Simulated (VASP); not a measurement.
# YZn (Pm-3m) in VASP: notebook

The runs below take YZn through single point, with PBEsol.

Program: VASP 6.6.1. These are calculated values, not measurements. Logs are shortened: lines on timing, memory, paths and dates and some standing lists are left out, and cuts for length are marked.

### 1 The cell of the first run

The structure is cubic, space group Pm-3m (No. 221). The conventional cell has a = 3.560 Å, b = 3.560 Å, c = 3.560 Å, α = 90.00°, β = 90.00°, γ = 90.00°. Within 4.1 Å of Y (site symmetry m-3m) lie 8 Zn at 3.08 Å and 6 Y at 3.56 Å. Zn (site symmetry m-3m) has 8 Y at 3.08 Å and 6 Zn at 3.56 Å within 4.1 Å.

### 2 Single point, PBEsol

Contents of INCAR:

```
PREC = Accurate ; ENCUT = 520
EDIFF = 1E-6 ; ISMEAR = -1
SIGMA = 0.05 ; LREAL = False
LASPH = True ; NELM = 80
ALGO = Normal ; ISIF = 2
LWAVE = False ; LCHARG = True
GGA = PS ; LELF = True
LVHAR = True ; NBANDS = 18
```

Contents of KPOINTS:

```
regular mesh
0
Gamma
  7 7 7
```

Contents of POSCAR:

```
YZn
1.0
    3.5600000000      0.0000000000      0.0000000000
    0.0000000000      3.5600000000      0.0000000000
    0.0000000000      0.0000000000      3.5600000000
Y Zn
1 1
Direct
    0.0000000000      0.0000000000      0.0000000000
    0.5000000000      0.5000000000      0.5000000000
```

Potentials or basis: VASP PAW PBE potentials, release 64 (Y_sv, Zn).

Run with:

```sh
$ cat potpaw_PBE.64/Y_sv/POTCAR potpaw_PBE.64/Zn/POTCAR > POTCAR
$ mpirun -np 1 vasp_std > vasp.out
```

OUTCAR:

```text
PREC = Accurate
   ENCUT = 520
   EDIFF = 1E-6
   ISMEAR = -1
   LREAL = False
   LASPH = True
   NELM = 80
   ISIF = 2
   GGA = PS

 ion  position               nearest neighbor table
   1  0.000  0.000  0.000-   2 3.08   2 3.08   2 3.08   2 3.08   2 3.08   2 3.08   2 3.08   2 3.08

   2  0.500  0.500  0.500-   1 3.08   1 3.08   1 3.08   1 3.08   1 3.08   1 3.08   1 3.08   1 3.08

  LATTYP: Found a simple cubic cell.
 ALAT       =     3.5600000000

  Lattice vectors:

 A1 = (   3.5600000000,   0.0000000000,   0.0000000000)
 A2 = (   0.0000000000,   3.5600000000,   0.0000000000)
 A3 = (   0.0000000000,   0.0000000000,   3.5600000000)

Analysis of symmetry for initial positions (statically):
=====================================================================
 Subroutine PRICEL returns:
 Original cell was already a primitive cell.

 Routine SETGRP: Setting up the symmetry group for a
 simple cubic supercell.

 Subroutine GETGRP returns: Found 48 space group operations
 (whereof 48 operations were pure point group operations)
 out of a pool of 48 trial point group operations.

The static configuration has the point symmetry O_h .

Analysis of symmetry for dynamics (positions and initial velocities):
=====================================================================
 Subroutine PRICEL returns:
 Original cell was already a primitive cell.

 Routine SETGRP: Setting up the symmetry group for a
 simple cubic supercell.

 Subroutine GETGRP returns: Found 48 space group operations
 (whereof 48 operations were pure point group operations)
 out of a pool of 48 trial point group operations.

The dynamic configuration has the point symmetry O_h .

 Subroutine INISYM returns: Found 48 space group operations
 (whereof 48 operations are pure point group operations),
 and found     1 'primitive' translations

----------------------------------------------------------------------------------------

                                     Primitive cell

  volume of cell :      45.1180

  direct lattice vectors                    reciprocal lattice vectors
     3.560000000  0.000000000  0.000000000     0.280898876  0.000000000  0.000000000
     0.000000000  3.560000000  0.000000000     0.000000000  0.280898876  0.000000000
     0.000000000  0.000000000  3.560000000     0.000000000  0.000000000  0.280898876

  length of vectors
     3.560000000  3.560000000  3.560000000     0.280898876  0.280898876  0.280898876

  position of ions in fractional coordinates (direct lattice)
     0.000000000  0.000000000  0.000000000
     0.500000000  0.500000000  0.500000000

  ion indices of the primitive-cell ions
   primitive index   ion index
                 1           1
                 2           2

----------------------------------------------------------------------------------------

 KPOINTS: regular mesh

Automatic generation of k-mesh.
 Grid dimensions read from file:
 generate k-points for:    7    7    7

 Generating k-lattice:

  Cartesian coordinates                     Fractional coordinates (reciprocal lattice)
     0.040128411  0.000000000  0.000000000     0.142857143  0.000000000  0.000000000
     0.000000000  0.040128411  0.000000000     0.000000000  0.142857143  0.000000000
     0.000000000  0.000000000  0.040128411     0.000000000  0.000000000  0.142857143

  Length of vectors
     0.040128411  0.040128411  0.040128411

  Shift w.r.t. Gamma in fractional coordinates (k-lattice)
     0.000000000  0.000000000  0.000000000

 Subroutine IBZKPT returns following result:
 ===========================================

 Found     20 irreducible k-points:

 Following reciprocal coordinates:
            Coordinates               Weight
  0.000000  0.000000  0.000000      1.000000
  0.142857  0.000000  0.000000      6.000000
  0.285714  0.000000  0.000000      6.000000
  0.428571  0.000000  0.000000      6.000000
  0.142857  0.142857  0.000000     12.000000
  0.285714  0.142857  0.000000     24.000000
[... 12 lines left out ...]
  0.428571  0.428571  0.285714     24.000000
  0.428571  0.428571  0.428571      8.000000
   k-points           NKPTS =     20   k-points in BZ     NKDIM =     20   number of bands    NBANDS=     18
   number of dos      NEDOS =    301   number of ions     NIONS =      2
   total plane-waves  NPLWV =  21952
   dimension x,y,z NGX =    28 NGY =   28 NGZ =   28
   dimension x,y,z NGXF=    56 NGYF=   56 NGZF=   56
   ions per type =               1   1
   NGX,Y,Z   is equivalent  to a cutoff of  13.08, 13.08, 13.08 a.u.
   NGXF,Y,Z  is equivalent  to a cutoff of  26.15, 26.15, 26.15 a.u.
 SYSTEM =  unknown system
   PREC   = accura    normal or accurate (medium, high low for compatibility)
   ISTART =      0    job   : 0-new  1-cont  2-samecut
   ICHARG =      2    charge: 1-file 2-atom 10-const
   ISPIN  =      1    spin polarized calculation?
   LNONCOLLINEAR =      F non collinear calculations
   LSORBIT =      F    spin-orbit coupling
   LASPH  =      T    aspherical Exc in radial PAW
   ENCUT  =  520.0 eV  38.22 Ry    6.18 a.u.   6.62  6.62  6.62*2*pi/ulx,y,z
   NELM   =     80;   NELMIN=  2; NELMDL= -5     # of ELM steps
   EDIFF  = 0.1E-05   stopping-criterion for ELM
   LREAL  =      F    real-space projection
   EDIFFG = 0.1E-04   stopping-criterion for IOM
   NSW    =      0    number of steps for IOM
   IBRION =     -1    ionic relax: 0-MD 1-quasi-New 2-CG
   NFREE  =      0    steps in history (QN), initial steepest desc. (CG)
   ISIF   =      2    stress and relaxation
   ISYM   =      2    0-nonsym 1-usesym 2-fastsym
   POTIM  = 0.5000    time-step for ionic-motion
   TEBEG  =    0.0;   TEEND  =   0.0 temperature during run
   PSTRESS=    0.0 pullay stress
   NELECT =      23.0000    total number of electrons
   NUPDOWN=      -1.0000    fix difference up-down
   EMIN   =  10.00;   EMAX   =-10.00  energy-range for DOS
   EFERMI =   0.00;   METHOD = LEGACY
   ISMEAR =    -1;   SIGMA  =   0.05  broadening in eV -4-tet -1-fermi 0-gaus
   EFERMI_NEDOS =   21; number of points for ismear=-14 and -15
   IALGO  =     38    algorithm
   IMIX   =      4    mixing-type and parameters
     AMIX     =   0.40;   BMIX     =  1.00
     AMIX_MAG =   1.60;   BMIX_MAG =  1.00
  volume/ion in A,a.u.               =      22.56       152.24
  Fermi-wavevector in a.u.,A,eV,Ry     =   1.307778  2.471343 23.269826  1.710284
  Thomas-Fermi vector in A             =   2.438490
   LORBIT       =      0    0 simple, 1 ext, 2 COOP (PROOUT), +10 PAW based schemes
   GGA     = PS    functional components
   LHFCALC =     F    Hartree Fock is set to
   AEXX    =    0.0000 exact exchange contribution
   IVDW    =     0    specifies the selected vdW correction
   LEPSILON=     F    determine dielectric tensor
   LRPA    =     F    only Hartree local field effects (RPA)
 non-spin polarized calculation
  energy-cutoff  :      520.00
  volume of cell :       45.12
 maximum number of plane-waves:      1235
 NGX is ok and might be reduce to    28
   NGX = 13   NGY = 13   NGZ = 13

 number of electron      23.0000004 magnetization

 Free energy of the ion-electron system (eV)
  ---------------------------------------------------
  ext. energy  EPLUGINS =         0.00000000
  ---------------------------------------------------
  free energy    TOTEN  =        -9.13586768 eV

  energy without entropy =       -9.11664668  energy(sigma->0) =       -9.12625718

 E-fermi :   3.0564     XC(G=0): -10.5298

 val. band max:        3.0431227429   @ k =   0.1429   0.1429   0.0000
 cond. band min:       3.1110225489   @ k =   0.1429   0.0000   0.0000
 fundamental gap:      0.0678998060
 Fermi energy:         3.0563912746

 k-point     1 :       0.0000    0.0000    0.0000
  band No.  band energies     occupation
      1     -39.5344      2.00000
      2     -19.4032      2.00000
      3     -19.4032      2.00000
      4     -19.4032      2.00000
      5      -3.9699      2.00000
      6      -3.9626      2.00000
[... 10 lines left out ...]
     17       7.8276      0.00000
     18       7.8276      0.00000

 k-point     2 :       0.1429    0.0000    0.0000
  band No.  band energies     occupation
      1     -39.5297      2.00000
      2     -19.4724      2.00000
      3     -19.3975      2.00000
      4     -19.3975      2.00000
      5      -3.9499      2.00000
      6      -3.9277      2.00000
[... 10 lines left out ...]
     17       9.2271      0.00000
     18       9.2271      0.00000

 k-point     3 :       0.2857    0.0000    0.0000
  band No.  band energies     occupation
      1     -39.5191      2.00000
      2     -19.6240      2.00000
      3     -19.3844      2.00000
      4     -19.3844      2.00000
      5      -3.9212      2.00000
      6      -3.8516      2.00000
[... 10 lines left out ...]
     17      10.9353      0.00000
     18      10.9353      0.00000

 k-point     4 :       0.4286    0.0000    0.0000
  band No.  band energies     occupation
      1     -39.5105      2.00000
      2     -19.7419      2.00000
      3     -19.3740      2.00000
      4     -19.3740      2.00000
      5      -3.8982      2.00000
      6      -3.7951      2.00000
[... 291 lines left out ...]
      4     -19.5512      2.00000
      5      -3.9045      2.00000
      6      -3.8432      2.00000
[... 10 lines left out ...]
     17       9.3366      0.00000
     18      11.8083      0.00000

 k-point    19 :       0.4286    0.4286    0.2857
  band No.  band energies     occupation
      1     -39.4731      2.00000
      2     -19.6635      2.00000
      3     -19.6616      2.00000
      4     -19.5412      2.00000
      5      -3.9047      2.00000
      6      -3.8568      2.00000
[... 10 lines left out ...]
     17       9.2666      0.00000
     18      10.7772      0.00000

 k-point    20 :       0.4286    0.4286    0.4286
  band No.  band energies     occupation
      1     -39.4650      2.00000
      2     -19.6491      2.00000
      3     -19.6470      2.00000
      4     -19.6470      2.00000
      5      -3.8768      2.00000
      6      -3.8593      2.00000
[... 10 lines left out ...]
     17       9.8383      0.00000
     18       9.8383      0.00000

------------------------ aborting loop because EDIFF is reached ----------------------------------------

  FORCE on cell =-STRESS in cart. coord.  units (eV):
  Direction    XX          YY          ZZ          XY          YZ          ZX
  --------------------------------------------------------------------------------------
  -------------------------------------------------------------------------------------
  Total       -0.5923075     -0.5923075     -0.5923075     -0.0000000      0.0000000      0.0000000
  in kB      -21.0333209    -21.0333209    -21.0333209     -0.0000000      0.0000000      0.0000000
  external PRESSURE =     -21.0333209 kB  Pullay stress =       0.0000000 kB

 VOLUME and BASIS-vectors are now :
 -----------------------------------------------------------------------------
  energy-cutoff  :      520.00
  volume of cell :       45.12
      direct lattice vectors                 reciprocal lattice vectors
     3.560000000  0.000000000  0.000000000     0.280898876  0.000000000  0.000000000
     0.000000000  3.560000000  0.000000000     0.000000000  0.280898876  0.000000000
     0.000000000  0.000000000  3.560000000     0.000000000  0.000000000  0.280898876

 POSITION                                       TOTAL-FORCE (eV/Angst)
 -----------------------------------------------------------------------------------
      0.00000      0.00000      0.00000         0.000000      0.000000      0.000000
      1.78000      1.78000      1.78000         0.000000      0.000000      0.000000
 -----------------------------------------------------------------------------------
    total drift:                                0.000000      0.000000      0.000000

  FREE ENERGIE OF THE ION-ELECTRON SYSTEM (eV)
  ---------------------------------------------------
  free  energy   TOTEN  =        -9.1358676800 eV

  energy  without entropy=       -9.1166466810  energy(sigma->0) =       -9.12625718
```

Wall time 10 s (1 thread of Intel Xeon 6975P-C (Granite Rapids), shared host); peak memory 0.17 GiB.

Results:

```yaml
Free_energy: -9.1359 eV
Pressure: -2.1 GPa
Band_gap_on_the_k_mesh: zero (an odd number of electrons rules out a gap without spin polarisation)
```

Levels at points of the mesh, in eV from the Fermi level:
```tsv
k point	band 8	band 9	band 10	band 11	band 12	band 13	band 14	band 15	band 16	band 17
(0.00, 0.00, 0.00)	-6.82	-6.82	-6.82	-0.02	-0.02	4.33	4.33	4.33	4.77	4.77
```

Caveat: the PAW data sets were made with another functional, which shifts forces and pressure a little.

### 3 Single point, PBEsol

This run uses another cell than the first one, of 23.12 Å³/atom.

Contents of INCAR:

```
PREC = Accurate ; ENCUT = 520
EDIFF = 1E-6 ; ISMEAR = -1
SIGMA = 0.05 ; LREAL = False
LASPH = True ; NELM = 100
ALGO = Normal ; ISIF = 2
LWAVE = False ; LCHARG = False
GGA = PS ; NBANDS = 18
```

KPOINTS is that of step 2.

Contents of POSCAR:

```
YZn
1.0
    3.5894228219      0.0000000000      0.0000000000
    0.0000000000      3.5894228219      0.0000000000
    0.0000000000      0.0000000000      3.5894228219
Y Zn
1 1
Direct
    0.0000000000      0.0000000000      0.0000000000
    0.5000000000      0.5000000000      0.5000000000
```

Potentials or basis: VASP PAW PBE potentials, release 64 (Y_sv, Zn).

Run with:

```sh
$ cat potpaw_PBE.64/Y_sv/POTCAR potpaw_PBE.64/Zn/POTCAR > POTCAR
$ mpirun -np 1 vasp_std > vasp.out
```

Run time: 9.2 s. Hardware: 1 thread of Intel Xeon 6975P-C (Granite Rapids), shared host; peak memory 0.17 GiB.

Results (log left out):

```
Free energy            : -9.1162 eV
Pressure               : -3.5 GPa
Band gap on the k mesh : zero (an odd number of electrons rules out a gap without spin polarisation)
```

Levels at points of the mesh, in eV from the Fermi level:
| k point | band 8 | band 9 | band 10 | band 11 | band 12 | band 13 | band 14 | band 15 | band 16 | band 17 |
| --- | --- | --- | --- | --- | --- | --- | --- | --- | --- | --- |
| (0.00, 0.00, 0.00) | -6.79 | -6.79 | -6.79 | -0.01 | -0.01 | 4.21 | 4.21 | 4.21 | 4.67 | 4.67 |

Caveat: the cell stands under tension; the PAW data sets were made with another functional, which shifts forces and pressure a little.

### 4 Single point, PBEsol

This run uses another cell than the first one, of 23.69 Å³/atom.

Contents of INCAR:

```
ALGO = Normal
EDIFF = 1E-6
ENCUT = 520
GGA = PS
ISIF = 2
ISMEAR = -1
LASPH = True
LCHARG = False
LREAL = False
LWAVE = False
NBANDS = 18
NELM = 80
PREC = Accurate
SIGMA = 0.05
```

Contents of KPOINTS:

```
k-points
0
Gamma
  7 7 7
```

Contents of POSCAR:

```
YZn
1.0
    3.6183710303      0.0000000000      0.0000000000
    0.0000000000      3.6183710303      0.0000000000
    0.0000000000      0.0000000000      3.6183710303
Y Zn
1 1
Direct
    0.0000000000      0.0000000000      0.0000000000
    0.5000000000      0.5000000000      0.5000000000
```

Potentials or basis: VASP PAW PBE potentials, release 64 (Y_sv, Zn).

Run with:

```sh
$ cat potpaw_PBE.64/Y_sv/POTCAR potpaw_PBE.64/Zn/POTCAR > POTCAR
$ mpirun -np 1 vasp_std > vasp.out
```

OUTCAR:

```text
EDIFF = 1E-6
   ENCUT = 520
   GGA = PS
   ISIF = 2
   ISMEAR = -1
   LASPH = True
   LREAL = False
   NELM = 80
   PREC = Accurate

 ion  position               nearest neighbor table
   1  0.000  0.000  0.000-   2 3.13   2 3.13   2 3.13   2 3.13   2 3.13   2 3.13   2 3.13   2 3.13

   2  0.500  0.500  0.500-   1 3.13   1 3.13   1 3.13   1 3.13   1 3.13   1 3.13   1 3.13   1 3.13

  LATTYP: Found a simple cubic cell.
 ALAT       =     3.6183710303

  Lattice vectors:

 A1 = (   3.6183710303,   0.0000000000,   0.0000000000)
 A2 = (   0.0000000000,   3.6183710303,   0.0000000000)
 A3 = (   0.0000000000,   0.0000000000,   3.6183710303)

Analysis of symmetry for initial positions (statically):
=====================================================================
 Subroutine PRICEL returns:
 Original cell was already a primitive cell.

 Routine SETGRP: Setting up the symmetry group for a
 simple cubic supercell.

[... 155 lines left out ...]
  ext. energy  EPLUGINS =         0.00000000
  ---------------------------------------------------
  free energy    TOTEN  =        -9.08743828 eV

  energy without entropy =       -9.06859360  energy(sigma->0) =       -9.07801594

 E-fermi :   2.8092     XC(G=0): -10.3126

 val. band max:        2.8055371632   @ k =   0.1429   0.1429   0.0000
 cond. band min:       2.8099252772   @ k =   0.0000   0.0000   0.0000
 fundamental gap:      0.0043881139
 Fermi energy:         2.8092012099

 k-point     1 :       0.0000    0.0000    0.0000
  band No.  band energies     occupation
      1     -39.9375      2.00000
      2     -19.8114      2.00000
      3     -19.8114      2.00000
      4     -19.8114      2.00000
      5      -4.1319      2.00000
      6      -4.1319      2.00000
[... 397 lines left out ...]
      5      -4.0648      2.00000
      6      -4.0500      2.00000
[... 10 lines left out ...]
     17       9.2113      0.00000
     18       9.2113      0.00000

------------------------ aborting loop because EDIFF is reached ----------------------------------------

  FORCE on cell =-STRESS in cart. coord.  units (eV):
  Direction    XX          YY          ZZ          XY          YZ          ZX
  --------------------------------------------------------------------------------------
  -------------------------------------------------------------------------------------
  Total       -1.3834274     -1.3834274     -1.3834274      0.0000000      0.0000000     -0.0000000
  in kB      -46.7872668    -46.7872668    -46.7872668      0.0000000      0.0000000     -0.0000000
  external PRESSURE =     -46.7872668 kB  Pullay stress =       0.0000000 kB

 VOLUME and BASIS-vectors are now :
 -----------------------------------------------------------------------------
  energy-cutoff  :      520.00
  volume of cell :       47.37
      direct lattice vectors                 reciprocal lattice vectors
     3.618371030  0.000000000  0.000000000     0.276367457  0.000000000  0.000000000
     0.000000000  3.618371030  0.000000000     0.000000000  0.276367457  0.000000000
     0.000000000  0.000000000  3.618371030     0.000000000  0.000000000  0.276367457

 POSITION                                       TOTAL-FORCE (eV/Angst)
 -----------------------------------------------------------------------------------
      0.00000      0.00000      0.00000         0.000000      0.000000      0.000000
      1.80919      1.80919      1.80919         0.000000      0.000000      0.000000
 -----------------------------------------------------------------------------------
    total drift:                                0.000000      0.000000      0.000000

  FREE ENERGIE OF THE ION-ELECTRON SYSTEM (eV)
  ---------------------------------------------------
  free  energy   TOTEN  =        -9.0874382824 eV

  energy  without entropy=       -9.0685935971  energy(sigma->0) =       -9.07801594
```

Wall time 9.7 s (1 thread of Intel Xeon 6975P-C (Granite Rapids), shared host); peak memory 0.18 GiB.

Results:

| Item | Value |
| --- | --- |
| Free energy | -9.0874 eV |
| Pressure | -4.7 GPa |
| Band gap on the k mesh | zero (an odd number of electrons rules out a gap without spin polarisation) |

Levels at points of the mesh, in eV from the Fermi level:
| k point | band 9 | band 10 | band 11 | band 12 | band 13 | band 14 |
| --- | --- | --- | --- | --- | --- | --- |
| (0.00, 0.00, 0.00) | -6.77 | -6.77 | 0.00 | 0.00 | 4.10 | 4.10 |

Caveat: the cell stands under tension; the PAW data sets were made with another functional, which shifts forces and pressure a little.

(Part 1 of 2 ends here.)

The gap in the log of VASP goes by the Fermi energy; the results here count the filled bands.